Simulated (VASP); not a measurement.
# Sr4SO3 (Pm-3m) in VASP: electric field gradients with PBEsol

Aim: the electric field gradients of Sr4SO3 with PBEsol.

Everything below comes from runs of VASP 6.6.1. Logs are shortened: lines on timing, memory, paths and dates and some standing lists are left out, and cuts for length are marked.

## (1) The cell of the first run

The structure is cubic, space group Pm-3m (No. 221). The conventional cell has a = 5.486 Å, b = 5.486 Å, c = 5.486 Å, α = 90.00°, β = 90.00°, γ = 90.00°. Sr (site symmetry 4/mmm) has 2 S at 2.74 Å and 4 O at 2.74 Å within 3.6 Å. Sr (site symmetry m-3m) has 6 O at 2.74 Å within 3.6 Å. S (site symmetry m-3m) has 6 Sr at 2.74 Å within 3.6 Å. O (site symmetry 4/mmm) has 6 Sr at 2.74 Å within 3.6 Å.

## (2) Electric field gradients, PBEsol

INCAR reads:

```
SYSTEM = Sr4SO3
PREC = Accurate ; ENCUT = 520
EDIFF = 1E-8 ; ISMEAR = 0
SIGMA = 0.01 ; LREAL = .FALSE.
LASPH = .TRUE. ; NELM = 100
ALGO = Normal ; ISIF = 2
LWAVE = .FALSE. ; LCHARG = .FALSE.
GGA = PS ; LEFG = .TRUE.
NBANDS = 42
```

KPOINTS reads:

```
regular mesh
0
G
  4 4 4
  0 0 0
```

POSCAR reads:

```
Sr4SO3
1.0
    5.4855310000      0.0000000000      0.0000000000
    0.0000000000      5.4855310000      0.0000000000
    0.0000000000      0.0000000000      5.4855310000
Sr S O
4 1 3
Direct
    0.0000000000      0.5000000000      0.5000000000
    0.5000000000      0.0000000000      0.5000000000
    0.5000000000      0.5000000000      0.0000000000
    0.0000000000      0.0000000000      0.0000000000
    0.5000000000      0.5000000000      0.5000000000
    0.0000000000      0.0000000000      0.5000000000
    0.0000000000      0.5000000000      0.0000000000
    0.5000000000      0.0000000000      0.0000000000
```

Potentials or basis: VASP PAW PBE potentials, release 64 (Sr_sv, S, O).

Started as:

```sh
$ cat potpaw_PBE.64/Sr_sv/POTCAR potpaw_PBE.64/S/POTCAR potpaw_PBE.64/O/POTCAR > POTCAR
$ mpirun -np 1 vasp_std > vasp.out
```

OUTCAR:

```text
SYSTEM = Sr4SO3
   PREC = Accurate
   ENCUT = 520
   EDIFF = 1E-8
   ISMEAR = 0
   LREAL = .FALSE.
   LASPH = .TRUE.
   NELM = 100
   ISIF = 2
   GGA = PS

 ion  position               nearest neighbor table
   1  0.000  0.500  0.500-   5 2.74   6 2.74   7 2.74   7 2.74   6 2.74   5 2.74   3 3.88   4 3.88
                             2 3.88   2 3.88   4 3.88   3 3.88   4 3.88   2 3.88   3 3.88   4 3.88
   2  0.500  0.000  0.500-   5 2.74   6 2.74   8 2.74   8 2.74   5 2.74   6 2.74   3 3.88   4 3.88
                             1 3.88   1 3.88   3 3.88   3 3.88   3 3.88   1 3.88   4 3.88   4 3.88
   3  0.500  0.500  0.000-   5 2.74   7 2.74   8 2.74   5 2.74   8 2.74   7 2.74   1 3.88   2 3.88
                             1 3.88   2 3.88   4 3.88   2 3.88   2 3.88   1 3.88   4 3.88   4 3.88
   4  0.000  0.000  0.000-   6 2.74   7 2.74   8 2.74   6 2.74   7 2.74   8 2.74   1 3.88   2 3.88
                             1 3.88   1 3.88   3 3.88   2 3.88   1 3.88   2 3.88   3 3.88   3 3.88
   5  0.500  0.500  0.500-   1 2.74   2 2.74   3 2.74   3 2.74   2 2.74   1 2.74
   6  0.000  0.000  0.500-   1 2.74   2 2.74   4 2.74   4 2.74   1 2.74   2 2.74
   7  0.000  0.500  0.000-   1 2.74   3 2.74   4 2.74   1 2.74   4 2.74   3 2.74
   8  0.500  0.000  0.000-   2 2.74   3 2.74   4 2.74   2 2.74   3 2.74   4 2.74

  LATTYP: Found a simple cubic cell.
 ALAT       =     5.4855310000

  Lattice vectors:

 A1 = (   5.4855310000,   0.0000000000,   0.0000000000)
 A2 = (   0.0000000000,   5.4855310000,   0.0000000000)
 A3 = (   0.0000000000,   0.0000000000,   5.4855310000)

Analysis of symmetry for initial positions (statically):
=====================================================================
 Subroutine PRICEL returns:
 Original cell was already a primitive cell.

 Routine SETGRP: Setting up the symmetry group for a
 simple cubic supercell.

 Subroutine GETGRP returns: Found 48 space group operations
 (whereof 48 operations were pure point group operations)
 out of a pool of 48 trial point group operations.

The static configuration has the point symmetry O_h .

Analysis of symmetry for dynamics (positions and initial velocities):
=====================================================================
 Subroutine PRICEL returns:
 Original cell was already a primitive cell.

 Routine SETGRP: Setting up the symmetry group for a
 simple cubic supercell.

 Subroutine GETGRP returns: Found 48 space group operations
 (whereof 48 operations were pure point group operations)
 out of a pool of 48 trial point group operations.

The dynamic configuration has the point symmetry O_h .

 Subroutine INISYM returns: Found 48 space group operations
 (whereof 48 operations are pure point group operations),
 and found     1 'primitive' translations

----------------------------------------------------------------------------------------

                                     Primitive cell

  volume of cell :     165.0654

  direct lattice vectors                    reciprocal lattice vectors
     5.485531000  0.000000000  0.000000000     0.182297758  0.000000000  0.000000000
     0.000000000  5.485531000  0.000000000     0.000000000  0.182297758  0.000000000
     0.000000000  0.000000000  5.485531000     0.000000000  0.000000000  0.182297758

  length of vectors
     5.485531000  5.485531000  5.485531000     0.182297758  0.182297758  0.182297758

  position of ions in fractional coordinates (direct lattice)
     0.000000000  0.500000000  0.500000000
     0.500000000  0.000000000  0.500000000
     0.500000000  0.500000000  0.000000000
     0.000000000  0.000000000  0.000000000
     0.500000000  0.500000000  0.500000000
     0.000000000  0.000000000  0.500000000
     0.000000000  0.500000000  0.000000000
     0.500000000  0.000000000  0.000000000

  ion indices of the primitive-cell ions
   primitive index   ion index
                 1           1
                 2           2
                 3           3
                 4           4
                 5           5
                 6           6
                 7           7
                 8           8

----------------------------------------------------------------------------------------

 KPOINTS: regular mesh

Automatic generation of k-mesh.
 Grid dimensions read from file:
 generate k-points for:    4    4    4

 Generating k-lattice:

  Cartesian coordinates                     Fractional coordinates (reciprocal lattice)
     0.045574439  0.000000000  0.000000000     0.250000000  0.000000000  0.000000000
     0.000000000  0.045574439  0.000000000     0.000000000  0.250000000  0.000000000
     0.000000000  0.000000000  0.045574439     0.000000000  0.000000000  0.250000000

  Length of vectors
     0.045574439  0.045574439  0.045574439

  Shift w.r.t. Gamma in fractional coordinates (k-lattice)
     0.000000000  0.000000000  0.000000000

 Subroutine IBZKPT returns following result:
 ===========================================

 Found     10 irreducible k-points:

 Following reciprocal coordinates:
            Coordinates               Weight
  0.000000  0.000000  0.000000      1.000000
  0.250000  0.000000  0.000000      6.000000
  0.500000  0.000000  0.000000      3.000000
  0.250000  0.250000  0.000000     12.000000
  0.500000  0.250000  0.000000     12.000000
  0.500000  0.500000  0.000000      3.000000
  0.250000  0.250000  0.250000      8.000000
  0.500000  0.250000  0.250000     12.000000
  0.500000  0.500000  0.250000      6.000000
  0.500000  0.500000  0.500000      1.000000
   k-points           NKPTS =     10   k-points in BZ     NKDIM =     10   number of bands    NBANDS=     42
   number of dos      NEDOS =    301   number of ions     NIONS =      8
   total plane-waves  NPLWV =  74088
   dimension x,y,z NGX =    42 NGY =   42 NGZ =   42
   dimension x,y,z NGXF=    84 NGYF=   84 NGZF=   84
   ions per type =               4   1   3
   NGX,Y,Z   is equivalent  to a cutoff of  12.73, 12.73, 12.73 a.u.
   NGXF,Y,Z  is equivalent  to a cutoff of  25.46, 25.46, 25.46 a.u.
 SYSTEM =  Sr4SO3
   PREC   = accura    normal or accurate (medium, high low for compatibility)
   ISTART =      0    job   : 0-new  1-cont  2-samecut
   ICHARG =      2    charge: 1-file 2-atom 10-const
   ISPIN  =      1    spin polarized calculation?
   LNONCOLLINEAR =      F non collinear calculations
   LSORBIT =      F    spin-orbit coupling
   LASPH  =      T    aspherical Exc in radial PAW
   ENCUT  =  520.0 eV  38.22 Ry    6.18 a.u.  10.20 10.20 10.20*2*pi/ulx,y,z
   NELM   =    100;   NELMIN=  2; NELMDL= -5     # of ELM steps
   EDIFF  = 0.1E-07   stopping-criterion for ELM
   LREAL  =      F    real-space projection
   EDIFFG = 0.1E-06   stopping-criterion for IOM
   NSW    =      0    number of steps for IOM
   IBRION =     -1    ionic relax: 0-MD 1-quasi-New 2-CG
   NFREE  =      0    steps in history (QN), initial steepest desc. (CG)
   ISIF   =      2    stress and relaxation
   ISYM   =      2    0-nonsym 1-usesym 2-fastsym
   POTIM  = 0.5000    time-step for ionic-motion
   TEBEG  =    0.0;   TEEND  =   0.0 temperature during run
   PSTRESS=    0.0 pullay stress
   NELECT =      64.0000    total number of electrons
   NUPDOWN=      -1.0000    fix difference up-down
   EMIN   =  10.00;   EMAX   =-10.00  energy-range for DOS
   EFERMI =   0.00;   METHOD = LEGACY
   ISMEAR =     0;   SIGMA  =   0.01  broadening in eV -4-tet -1-fermi 0-gaus
   EFERMI_NEDOS =   21; number of points for ismear=-14 and -15
   IALGO  =     38    algorithm
   IMIX   =      4    mixing-type and parameters
     AMIX     =   0.40;   BMIX     =  1.00
     AMIX_MAG =   1.60;   BMIX_MAG =  1.00
  volume/ion in A,a.u.               =      20.63       139.24
  Fermi-wavevector in a.u.,A,eV,Ry     =   1.193758  2.255875 19.389080  1.425057
  Thomas-Fermi vector in A             =   2.329764
   LORBIT       =      0    0 simple, 1 ext, 2 COOP (PROOUT), +10 PAW based schemes
   GGA     = PS    functional components
   LHFCALC =     F    Hartree Fock is set to
   AEXX    =    0.0000 exact exchange contribution
   IVDW    =     0    specifies the selected vdW correction
   LEPSILON=     F    determine dielectric tensor
   LRPA    =     F    only Hartree local field effects (RPA)
 non-spin polarized calculation
 Gauss-broadening in eV      SIGMA  =   0.01
  energy-cutoff  :      520.00
  volume of cell :      165.07
 maximum number of plane-waves:      4468
 NGX is ok and might be reduce to    42
   NGX = 21   NGY = 21   NGZ = 21

 number of electron      64.0000006 magnetization

 Free energy of the ion-electron system (eV)
  ---------------------------------------------------
  ext. energy  EPLUGINS =         0.00000000
  ---------------------------------------------------
  free energy    TOTEN  =       -46.74545729 eV

  energy without entropy =      -46.74545729  energy(sigma->0) =      -46.74545729

 E-fermi :   1.5273     XC(G=0):  -9.6385

 val. band max:        1.4712896581   @ k =   0.0000   0.0000   0.0000
 cond. band min:       4.0656852780   @ k =   0.0000   0.0000   0.0000
 fundamental gap:      2.5943956200
 Fermi energy:         1.5273120324

 k-point     1 :       0.0000    0.0000    0.0000
  band No.  band energies     occupation
      1     -31.4596      2.00000
      2     -31.3916      2.00000
      3     -31.3517      2.00000
      4     -31.3517      2.00000
      5     -13.9124      2.00000
      6     -13.9124      2.00000
[... 439 lines left out ...]
     41       8.8965      0.00000
     42       8.9078      0.00000

------------------------ aborting loop because EDIFF is reached ----------------------------------------

  FORCE on cell =-STRESS in cart. coord.  units (eV):
  Direction    XX          YY          ZZ          XY          YZ          ZX
  --------------------------------------------------------------------------------------
  -------------------------------------------------------------------------------------
  Total       -2.7618051     -2.7618051     -2.7618051     -0.0000000      0.0000000     -0.0000000
  in kB      -26.8069616    -26.8069616    -26.8069616     -0.0000000      0.0000000     -0.0000000
  external PRESSURE =     -26.8069616 kB  Pullay stress =       0.0000000 kB

 VOLUME and BASIS-vectors are now :
 -----------------------------------------------------------------------------
  energy-cutoff  :      520.00
  volume of cell :      165.07
      direct lattice vectors                 reciprocal lattice vectors
     5.485531000  0.000000000  0.000000000     0.182297758  0.000000000  0.000000000
     0.000000000  5.485531000  0.000000000     0.000000000  0.182297758  0.000000000
     0.000000000  0.000000000  5.485531000     0.000000000  0.000000000  0.182297758

 POSITION                                       TOTAL-FORCE (eV/Angst)
 -----------------------------------------------------------------------------------
      0.00000      2.74277      2.74277         0.000000      0.000000      0.000000
      2.74277      0.00000      2.74277         0.000000      0.000000      0.000000
      2.74277      2.74277      0.00000         0.000000      0.000000      0.000000
      0.00000      0.00000      0.00000         0.000000      0.000000      0.000000
      2.74277      2.74277      2.74277         0.000000      0.000000      0.000000
      0.00000      0.00000      2.74277         0.000000      0.000000      0.000000
      0.00000      2.74277      0.00000         0.000000      0.000000      0.000000
      2.74277      0.00000      0.00000         0.000000      0.000000      0.000000
 -----------------------------------------------------------------------------------
    total drift:                                0.000000      0.000000     -0.000000

  FREE ENERGIE OF THE ION-ELECTRON SYSTEM (eV)
  ---------------------------------------------------
  free  energy   TOTEN  =       -46.7454572852 eV

  energy  without entropy=      -46.7454572852  energy(sigma->0) =      -46.74545729

 Electric field gradients (V/A^2)
---------------------------------------------------------------------
 ion       V_xx      V_yy      V_zz      V_xy      V_xz      V_yz
---------------------------------------------------------------------
   1     -54.139    27.069    27.069     0.000     0.000    -0.000
   2      27.069   -54.139    27.069     0.000     0.000    -0.000
   3      27.069    27.069   -54.139     0.000     0.000    -0.000
   4       0.000     0.000     0.000    -0.000     0.000    -0.000
   5       0.000     0.000     0.000     0.000     0.000    -0.000
   6       0.159     0.159    -0.318     0.000     0.000     0.000
   7       0.159    -0.318     0.159     0.000     0.000     0.000
   8      -0.318     0.159     0.159     0.000     0.000    -0.000
---------------------------------------------------------------------

 Electric field gradients after diagonalization (V/A^2)
 (convention: |V_zz| > |V_xx| > |V_yy|)
----------------------------------------------------------------------
 ion       V_xx      V_yy      V_zz     asymmetry (V_yy - V_xx)/ V_zz
----------------------------------------------------------------------
   1      27.069    27.069   -54.139       0.000
   2      27.069    27.069   -54.139       0.000
   3      27.069    27.069   -54.139       0.000
   4       0.000     0.000     0.000      -0.008
   5       0.000     0.000     0.000      -0.238
   6       0.159     0.159    -0.318       0.000
   7       0.159     0.159    -0.318       0.000
   8       0.159     0.159    -0.318       0.000
----------------------------------------------------------------------

           NMR quadrupolar parameters

 Cq : quadrupolar parameter    Cq=e*Q*V_zz/h
 eta: asymmetry parameters     (V_yy - V_xx)/ V_zz
 Q  : nuclear electric quadrupole moment in mb (millibarn)
----------------------------------------------------------------------
 ion       Cq(MHz)       eta       Q (mb)
----------------------------------------------------------------------
   1      -0.131       0.000       1.000
   2      -0.131       0.000       1.000
   3      -0.131       0.000       1.000
   4       0.000      -0.008       1.000
   5       0.000      -0.238       1.000
   6      -0.001       0.000       1.000
   7      -0.001       0.000       1.000
   8      -0.001       0.000       1.000
----------------------------------------------------------------------
```

It took 62 s on 1 thread of AMD EPYC 9R45 (Zen 5), shared host; peak memory 0.25 GiB.

What came out:

```
Free energy            : -46.7455 eV
Pressure               : -2.7 GPa
Band gap on the k mesh : 2.59 eV, direct
```

Electric field gradients, principal values (V/Å²):
| atom | least | middle | greatest (by size) |
| --- | --- | --- | --- |
| 1 Sr | 27.069 | 27.069 | -54.139 |
| 2 Sr | 27.069 | 27.069 | -54.139 |
| 3 Sr | 27.069 | 27.069 | -54.139 |
| 4 Sr | 0.000 | 0.000 | 0.000 |
| 5 S | 0.000 | 0.000 | 0.000 |
| 6 O | 0.159 | 0.159 | -0.318 |
| 7 O | 0.159 | 0.159 | -0.318 |
| 8 O | 0.159 | 0.159 | -0.318 |

Caveat: without QUAD_EFG the Cq values of the log hold for a quadrupole moment of 1 mb, not for the nuclei; the PAW data sets were made with another functional, which shifts forces and pressure a little. A k mesh can miss the band edges.
